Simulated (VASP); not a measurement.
**Converging a slab model of the (1 1 0) face of Rb (space group 229)**

How far does the level below the vacuum of the (1 1 0) face of Rb (space group 229) depend on the numerical settings, and how far on the functional?

Program: VASP 6.6.1. Level of theory: PBEsol; plane waves and PAW (Rb_pv), in the first sound run; inputs show where later runs differ. Results are calculated unless marked as measured.

### 1. The starting structure

The cell holds 4 atoms: 4 Rb. Its edges and angles: a = 4.854 Å, b = 7.927 Å, c = 27.890 Å, α = 90.0°, β = 90.0°, γ = 144.7°. It derives from Rb. Vacuum lies along c.

### 2. The base run

The base run sets the number that all others are held against.

INCAR

```
SYSTEM = Rb
PREC = Normal
ENCUT = 350
EDIFF = 1E-06
NELM = 120
ISMEAR = 0
SIGMA = 0.05
LREAL = .FALSE.
ALGO = Normal
GGA = PS
NBANDS = 20
LORBIT = 11
LWAVE = .FALSE.
LCHARG = .FALSE.
KPAR = 4
IDIPOL = 3
LDIPOL = .TRUE.
DIPOL = 0.5 0.5 0.5
LVHAR = .TRUE.
LVACPOTAV = .TRUE.
NEDOS = 1500
```

POSCAR

```
Rb
1.0
    4.8540723882      0.0000000000      0.0000000000
   -6.4720965176      4.5764633361      0.0000000000
    0.0000000000      0.0000000000     27.8900005257
Rb
4
Direct
    0.0000000000      0.0000000000      0.7131588440
    0.0000000000      0.5000000000      0.5710529480
    0.0000000000      0.0000000000      0.4289470520
    0.0000000000      0.5000000000      0.2868411560
```

KPOINTS

```
Automatic mesh
0
Gamma
9 9 1
0 0 0
```

PAW data sets: Rb_pv (PBE family, release 64).

The run is started by

```sh
$ mpirun -np 4 vasp_std
```

What it wrote:

```text
[banner, memory and clock lines left out]
running    4 mpi-ranks, on    1 nodes
 distrk:  each k-point on    1 cores,    4 groups
 distr:  one band on    1 cores,    1 groups

 POSCAR found type information on POSCAR Rb
 POSCAR found :  1 types and       4 ions
|                                                                             |
|               ----> ADVICE to this user running VASP <----                  |
|                                                                             |
|     You enforced a specific xc type in the INCAR file but a different       |
|     [... a line on the potential file left out ...]
|     I HOPE YOU KNOW WHAT YOU ARE DOING!                                     |
|                                                                             |

 LDA part: xc-table for (Slater+PW92), standard interpolation
 POSCAR, INCAR and KPOINTS ok, starting setup
 FFT: planning ... GRIDC
 FFT: planning ... GRID_SOFT
 FFT: planning ... GRID
 WAVECAR not read
 entering main loop
       N       E                     dE             d eps       ncg     rms          rms(c)
DAV:   1     0.415668878789E+02    0.41567E+02   -0.88889E+03  1424   0.695E+02
DAV:   2    -0.277844510854E+01   -0.44345E+02   -0.43008E+02  1112   0.120E+02
DAV:   3    -0.385567990190E+01   -0.10772E+01   -0.10597E+01  1280   0.151E+01
DAV:   4    -0.389406220904E+01   -0.38382E-01   -0.38281E-01  1300   0.197E+00
DAV:   5    -0.389537704564E+01   -0.13148E-02   -0.13143E-02  1348   0.291E-01    0.334E+00
DAV:   6    -0.378327325062E+01    0.11210E+00   -0.40803E-01  1216   0.238E+00    0.184E+00
DAV:   7    -0.377001209523E+01    0.13261E-01   -0.39951E-02  1168   0.768E-01    0.750E-01
DAV:   8    -0.376543931950E+01    0.45728E-02   -0.83102E-03  1220   0.357E-01    0.118E-01
DAV:   9    -0.376570571386E+01   -0.26639E-03   -0.24386E-03  1256   0.162E-01    0.556E-02
DAV:  10    -0.376602278487E+01   -0.31707E-03   -0.66839E-04  1184   0.800E-02    0.261E-02
DAV:  11    -0.376637329159E+01   -0.35051E-03   -0.36817E-04  1124   0.439E-02    0.163E-02
DAV:  12    -0.376656546968E+01   -0.19218E-03   -0.27005E-04  1076   0.358E-02    0.106E-02
DAV:  13    -0.376660115404E+01   -0.35684E-04   -0.17929E-04  1116   0.272E-02    0.648E-03
DAV:  14    -0.376661323012E+01   -0.12076E-04   -0.30216E-05  1152   0.138E-02    0.387E-03
DAV:  15    -0.376662863607E+01   -0.15406E-04   -0.85059E-06   876   0.723E-03    0.242E-03
DAV:  16    -0.376667727409E+01   -0.48638E-04   -0.10685E-05   852   0.807E-03    0.146E-03
DAV:  17    -0.376669714287E+01   -0.19869E-04   -0.42943E-06   900   0.519E-03    0.101E-03
DAV:  18    -0.376670864715E+01   -0.11504E-04   -0.21283E-06   848   0.281E-03    0.352E-04
DAV:  19    -0.376670935459E+01   -0.70744E-06   -0.10811E-07   760   0.751E-04
|                                                                             |
|           W    W    AA    RRRRR   N    N  II  N    N   GGGG   !!!           |
|           W    W   A  A   R    R  NN   N  II  NN   N  G    G  !!!           |
|           W    W  A    A  R    R  N N  N  II  N N  N  G       !!!           |
|           W WW W  AAAAAA  RRRRR   N  N N  II  N  N N  G  GGG   !            |
|           WW  WW  A    A  R   R   N   NN  II  N   NN  G    G                |
|           W    W  A    A  R    R  N    N  II  N    N   GGGG   !!!           |
|                                                                             |
|     Did not find any points to average over, which means that no vacuum     |
|     field-free region was found. Please increase the size of  your cell     |
|     in the dimension of the dipole correction to obtain accurate            |
|     workfunction values.                                                    |
|                                                                             |

   1 F= -.37667094E+01 E0= -.37651225E+01  d E =-.317379E-02
```

Elapsed: 42 s, on 4 MPI ranks of AMD EPYC 7R43, shared host; peak memory 1.5 GiB.

Lines that name or quote the potential files are left out of all logs, and their timing lines are given in words.

From OUTCAR (step 2):

```text
ion  position               nearest neighbor table
   1  0.000  0.000  0.713-   2 4.85   2 4.85   2 5.61   2 5.61
   2  0.000  0.500  0.571-   1 4.85   1 4.85   3 4.85   3 4.85   1 5.61   1 5.61   3 5.61   3 5.61

  LATTYP: Found a base centered orthorhombic cell.
 ALAT       =     5.6050000000
 B/A-ratio  =     1.4142135624
 C/A-ratio  =     4.9759144560

 Subroutine GETGRP returns: Found  8 space group operations
 (whereof  4 operations were pure point group operations)

The static configuration has the point symmetry C_2v.
 The point group associated with its full space group is D_2h.

 Found     25 irreducible k-points:

   k-points           NKPTS =     25   k-points in BZ     NKDIM =     25   number of bands    NBANDS=     20

   dimension x,y,z NGX =    24 NGY =   36 NGZ =  128
   dimension x,y,z NGXF=    48 NGYF=   72 NGZF=  256

   ENCUT  =  350.0 eV  25.72 Ry    5.07 a.u.   7.40 12.09 42.54*2*pi/ulx,y,z

   NELECT =      28.0000    total number of electrons

 k-points in reciprocal lattice and weights: Automatic mesh
   0.00000000  0.00000000  0.00000000       0.012
   0.11111111 -0.00000000  0.00000000       0.025
   0.22222222 -0.00000000  0.00000000       0.025
   0.33333333 -0.00000000  0.00000000       0.025
   0.44444444 -0.00000000  0.00000000       0.025
   0.00000000  0.11111111  0.00000000       0.049
   0.11111111  0.11111111  0.00000000       0.049
   0.22222222  0.11111111  0.00000000       0.049
   0.33333333  0.11111111  0.00000000       0.049
[...]
-0.33333333  0.44444444  0.00000000       0.049
  -0.22222222  0.44444444  0.00000000       0.025

 dipolmoment           0.000000      0.000000      0.000000 electrons x Angstroem

 average (electrostatic) potential at core
       1 -18.0743       2 -17.8870       3 -17.8870       4 -18.0743

 E-fermi :  -1.5591

 k-point     1 :       0.0000    0.0000    0.0000
  band No.  band energies     occupation
    ...
     12     -14.4386      2.00000
     13      -3.4603      2.00000
     14      -3.1087      2.00000
     15      -2.5384      2.00000
     16      -1.8470      2.00000
     17      -0.8412      0.00000
     18      -0.4431      0.00000
     19       0.1293      0.00000
     20       0.8287      0.00000

 k-point     2 :       0.1111   -0.0000    0.0000
  band No.  band energies     occupation
    ...
     12     -14.4481      2.00000
     13      -3.1654      2.00000
     14      -2.8221      2.00000
     15      -2.2591      2.00000
     16      -1.5681      1.20189
     17      -0.7011      0.00000
     18      -0.2501      0.00000
     19       0.2796      0.00000
     20       0.6071      0.00000

 k-point     3 :       0.2222   -0.0000    0.0000
  band No.  band energies     occupation
    ...
     10     -14.4725      2.00000
     11     -14.4669      2.00000
     12     -14.4583      2.00000
     13      -2.3427      2.00000
     14      -2.0262      2.00000
     15      -1.4934      0.06297
     16      -0.8332      0.00000
     17      -0.2945      0.00000
     18      -0.0648      0.00000
     19       0.0828      0.00000
    ...

  Total       -0.2478137     -0.3348849     -0.1393091     -0.1231372      0.0000000      0.0000000
  in kB       -0.6408422     -0.8660069     -0.3602511     -0.3184309      0.0000000      0.0000000
  external PRESSURE =      -0.6223667 kB  Pullay stress =       0.0000000 kB

  energy-cutoff  :      350.00
  volume of cell :      619.56
      direct lattice vectors                 reciprocal lattice vectors
     4.854072388  0.000000000  0.000000000     0.206012585  0.291345792  0.000000000
    -6.472096518  4.576463336  0.000000000     0.000000000  0.218509344  0.000000000
     0.000000000  0.000000000 27.890000526     0.000000000  0.000000000  0.035855145

 POSITION                                       TOTAL-FORCE (eV/Angst)
 -----------------------------------------------------------------------------------
      0.00000      0.00000     19.89000         0.000000      0.000000     -0.013691
     -3.23605      2.28823     15.92667         0.000000      0.000000      0.006383
      0.00000      0.00000     11.96333         0.000000      0.000000     -0.006383
     -3.23605      2.28823      8.00000         0.000000      0.000000      0.013691
 -----------------------------------------------------------------------------------
    total drift:                               -0.000000      0.000000      0.000000

  FREE ENERGIE OF THE ION-ELECTRON SYSTEM (eV)
  ---------------------------------------------------
  free  energy   TOTEN  =        -3.7667093546 eV

  energy  without entropy=       -3.7635355686  energy(sigma->0) =       -3.76512246

 vacuum level on the upper side and lower side of the slab         0.711         0.711

 total charge
# of ion       s       p       d       tot
------------------------------------------
    1        0.153   5.935   0.010   6.097
    2        0.144   5.947   0.014   6.106
    3        0.144   5.947   0.014   6.106
    4        0.153   5.935   0.010   6.097
--------------------------------------------------
tot          0.594  23.763   0.049  24.406

[... 3 further parts left out ...]
```

The PAW data sets were made with PBE, which is usual practice but a small mismatch for other functionals.

Numbers from this step:

```
electronic cycles                          : 19
electrons                                  : 28
free energy (TOTEN)                        : -3.767 eV
energy at zero smearing                    : -3.765 eV
Fermi energy                               : -1.559 eV
metallic                                   : yes
dipole moment                              : 0, 0, 0 e·Å
vacuum levels                              : 0.711, 0.711 eV
work functions of the upper and lower face : 2.270, 2.270 eV
highest filled level below the vacuum      : 2.270 eV
```

Zero at the Fermi level. The planar average of the electrostatic potential by height:

height (Å), planar average of the electrostatic potential (eV) and a bar from the least value:
```
        0       2.28 ##############################
        1       2.28 ##############################
        2       2.27 ##############################
        3       2.27 ##############################
        4       2.25 ##############################
        5       2.15 ############################
        6       1.73 ####################
        7       0.64 #
        8       0.60 
        9       0.99 #######
       10       1.88 #######################
       11       0.93 ######
       12       0.67 ##
       13       1.00 #######
       14       1.86 #######################
       15       0.93 ######
       16       0.67 ##
       17       1.00 ########
       18       1.87 #######################
       19       0.92 ######
       20       0.58 
       21       0.71 ##
       22       1.81 ######################
       23       2.17 ############################
       24       2.25 ##############################
       25       2.27 ##############################
       26       2.27 ##############################
       27       2.28 ##############################
```

Density of states in the PAW spheres, an atom over height of the layer and energy from the Fermi level.

Ten even steps from '0' (0.000 states/eV) to '9' (0.280 states/eV), each cell a mean:
```
9999
8778
5555
5445
2222
1221
0000
0000
0000
0000
0000
0000
0000
0000
0000
0000
0000
0000
0000
0000
0000
0000
```
Columns: height of the layer (Å) from 8 to 19.9; rows upwards: energy from the Fermi level (eV) from -7.9 to 0.5.

The highest filled level lies 2.27 eV below the vacuum at the upper face.

The map of layer states is cut here 0.5 eV above the Fermi level, so it leaves out the states above that.

### 3. Another mesh, mesh points along a 3, k-mesh 3×3×1

The mesh decides how well the Fermi level or the band edge is found.

INCAR: that of step 2 with these lines changed.

```diff
@@ -14,3 +14,3 @@
 LCHARG = .FALSE.
-KPAR = 4
+NCORE = 4
 IDIPOL = 3
@@ -20,2 +20 @@
 LVACPOTAV = .TRUE.
-NEDOS = 1500
```

POSCAR is that of step 2.

KPOINTS

```
Automatic mesh
0
Gamma
3 3 1
0 0 0
```

The run is started by

```sh
$ mpirun -np 4 vasp_std
```

What it wrote:

```text
[banner, memory and clock lines left out]
running    4 mpi-ranks, on    1 nodes
 distrk:  each k-point on    4 cores,    1 groups
 distr:  one band on    4 cores,    1 groups

 POSCAR found type information on POSCAR Rb
 POSCAR found :  1 types and       4 ions
 [... a notice as in an earlier step ...]

 LDA part: xc-table for (Slater+PW92), standard interpolation
 POSCAR, INCAR and KPOINTS ok, starting setup
 FFT: planning ... GRIDC
 FFT: planning ... GRID_SOFT
 FFT: planning ... GRID
 WAVECAR not read
 entering main loop
       N       E                     dE             d eps       ncg     rms          rms(c)
DAV:   1     0.402516813287E+02    0.40252E+02   -0.90274E+03   224   0.704E+02
DAV:   2    -0.303217697269E+01   -0.43284E+02   -0.42502E+02   176   0.118E+02
DAV:   3    -0.398236854254E+01   -0.95019E+00   -0.94152E+00   208   0.150E+01
DAV:   4    -0.401816964159E+01   -0.35801E-01   -0.35757E-01   208   0.201E+00
DAV:   5    -0.401908672859E+01   -0.91709E-03   -0.91695E-03   212   0.271E-01    0.320E+00
DAV:   6    -0.390546047467E+01    0.11363E+00   -0.42887E-01   184   0.209E+00    0.179E+00
DAV:   7    -0.388266828188E+01    0.22792E-01   -0.58471E-02   192   0.853E-01    0.661E-01
DAV:   8    -0.387731474550E+01    0.53535E-02   -0.11787E-02   200   0.354E-01    0.130E-01
DAV:   9    -0.387748492898E+01   -0.17018E-03   -0.32122E-03   188   0.190E-01    0.613E-02
DAV:  10    -0.387788145299E+01   -0.39652E-03   -0.19222E-03   188   0.115E-01    0.365E-02
DAV:  11    -0.387813741596E+01   -0.25596E-03   -0.56893E-04   192   0.463E-02    0.192E-02
DAV:  12    -0.387840734522E+01   -0.26993E-03   -0.22599E-04   168   0.318E-02    0.107E-02
DAV:  13    -0.387846135321E+01   -0.54008E-04   -0.17519E-04   180   0.264E-02    0.677E-03
DAV:  14    -0.387844203943E+01    0.19314E-04   -0.41114E-05   172   0.158E-02    0.557E-03
DAV:  15    -0.387845958179E+01   -0.17542E-04   -0.49733E-06   168   0.585E-03    0.317E-03
DAV:  16    -0.387852515010E+01   -0.65568E-04   -0.21071E-05   160   0.112E-02    0.240E-03
DAV:  17    -0.387853943387E+01   -0.14284E-04   -0.19987E-06   136   0.429E-03    0.132E-03
DAV:  18    -0.387855364655E+01   -0.14213E-04   -0.25737E-06   132   0.318E-03    0.608E-04
DAV:  19    -0.387855439046E+01   -0.74391E-06   -0.96639E-08   112   0.924E-04
 [... a notice as in an earlier step ...]

   1 F= -.38785544E+01 E0= -.38722856E+01  d E =-.125376E-01
```

The job ended after 8.2 s (4 MPI ranks; peak memory 0.57 GiB).

Parts of OUTCAR (step 3):

```text
 Found      4 irreducible k-points:

   k-points           NKPTS =      4   k-points in BZ     NKDIM =      4   number of bands    NBANDS=     20

   NELECT =      28.0000    total number of electrons

 E-fermi :  -1.6620

 k-point     1 :       0.0000    0.0000    0.0000
  band No.  band energies     occupation
    ...
     12     -14.4296      2.00000
     13      -3.4443      2.00000
     14      -3.0703      2.00000
     15      -2.5326      2.00000
     16      -1.8322      2.00000
     17      -0.8345      0.00000
     18      -0.4395      0.00000
     19       0.1312      0.00000
     20       0.8167      0.00000

 k-point     2 :       0.3333   -0.0000    0.0000
  band No.  band energies     occupation
    ...
      8     -14.4991      2.00000
      9     -14.4941      2.00000
     10     -14.4921      2.00000
     11     -14.4596      2.00000
     12     -14.4503      2.00000
     13      -1.1763      0.00000
     14      -0.8727      0.00000
     15      -0.5355      0.00000
     16      -0.4869      0.00000
     17      -0.4761      0.00000
    ...

  Total       -0.1626604     -0.4616318     -0.2945767     -0.4228094      0.0000000      0.0000000
  in kB       -0.4206373     -1.1937724     -0.7617707     -1.0933783      0.0000000      0.0000000
  external PRESSURE =      -0.7920601 kB  Pullay stress =       0.0000000 kB

 POSITION                                       TOTAL-FORCE (eV/Angst)
 -----------------------------------------------------------------------------------
      0.00000      0.00000     19.89000         0.000000      0.000000     -0.043636
     -3.23605      2.28823     15.92667         0.000000      0.000000      0.056965
      0.00000      0.00000     11.96333         0.000000      0.000000     -0.056965
     -3.23605      2.28823      8.00000         0.000000      0.000000      0.043636
 -----------------------------------------------------------------------------------
    total drift:                               -0.000000      0.000000      0.000000

  FREE ENERGIE OF THE ION-ELECTRON SYSTEM (eV)
  ---------------------------------------------------
  free  energy   TOTEN  =        -3.8785543905 eV

  energy  without entropy=       -3.8660168142  energy(sigma->0) =       -3.87228560

 vacuum level on the upper side and lower side of the slab         0.682         0.682

 total charge
# of ion       s       p       d       tot
------------------------------------------
    1        0.153   5.934   0.010   6.097
    2        0.148   5.943   0.014   6.104
    3        0.148   5.943   0.014   6.104
    4        0.153   5.934   0.010   6.097
--------------------------------------------------
tot          0.602  23.755   0.047  24.404

[... 8 parts as in an earlier step ...]

[... 4 further parts left out ...]
```

Numbers from this step:

```
free energy (TOTEN)                        : -3.879 eV
energy at zero smearing                    : -3.872 eV
Fermi energy                               : -1.662 eV
vacuum levels                              : 0.682, 0.682 eV
work functions of the upper and lower face : 2.344, 2.344 eV
highest filled level below the vacuum      : 2.344 eV
```

Force by atom:

```tsv
atom	x (eV/Å)	y (eV/Å)	z (eV/Å)	size
Rb1	0.0000	0.0000	-0.0436	0.0436
Rb2	0.0000	0.0000	0.0570	0.0570
Rb3	0.0000	0.0000	-0.0570	0.0570
Rb4	0.0000	0.0000	0.0436	0.0436
```

Against the base run its depth below the vacuum changes by +0.07 eV and the energy by -26.8 meV an atom.

(Part 1 of 4 ends here.)

[Lines on the potential files, build, host, timing and source positions are cut from VASP's logs without a mark.]

[Logs are printed without paths, hosts, clocks, repeated set-up lines and the standing remarks that a program may print on its own settings, such as how far it seeks lower states.]

[Hosts, paths, dates, database ids (printed as entryN), source tags and the programs' standing remarks are cut or masked in the printed files.]

[Runs that stopped without an error message from VASP are left out.]

[In band tables of VASP the shares of atoms and orbitals are scaled to a sum of 1 inside the atoms' spheres.]
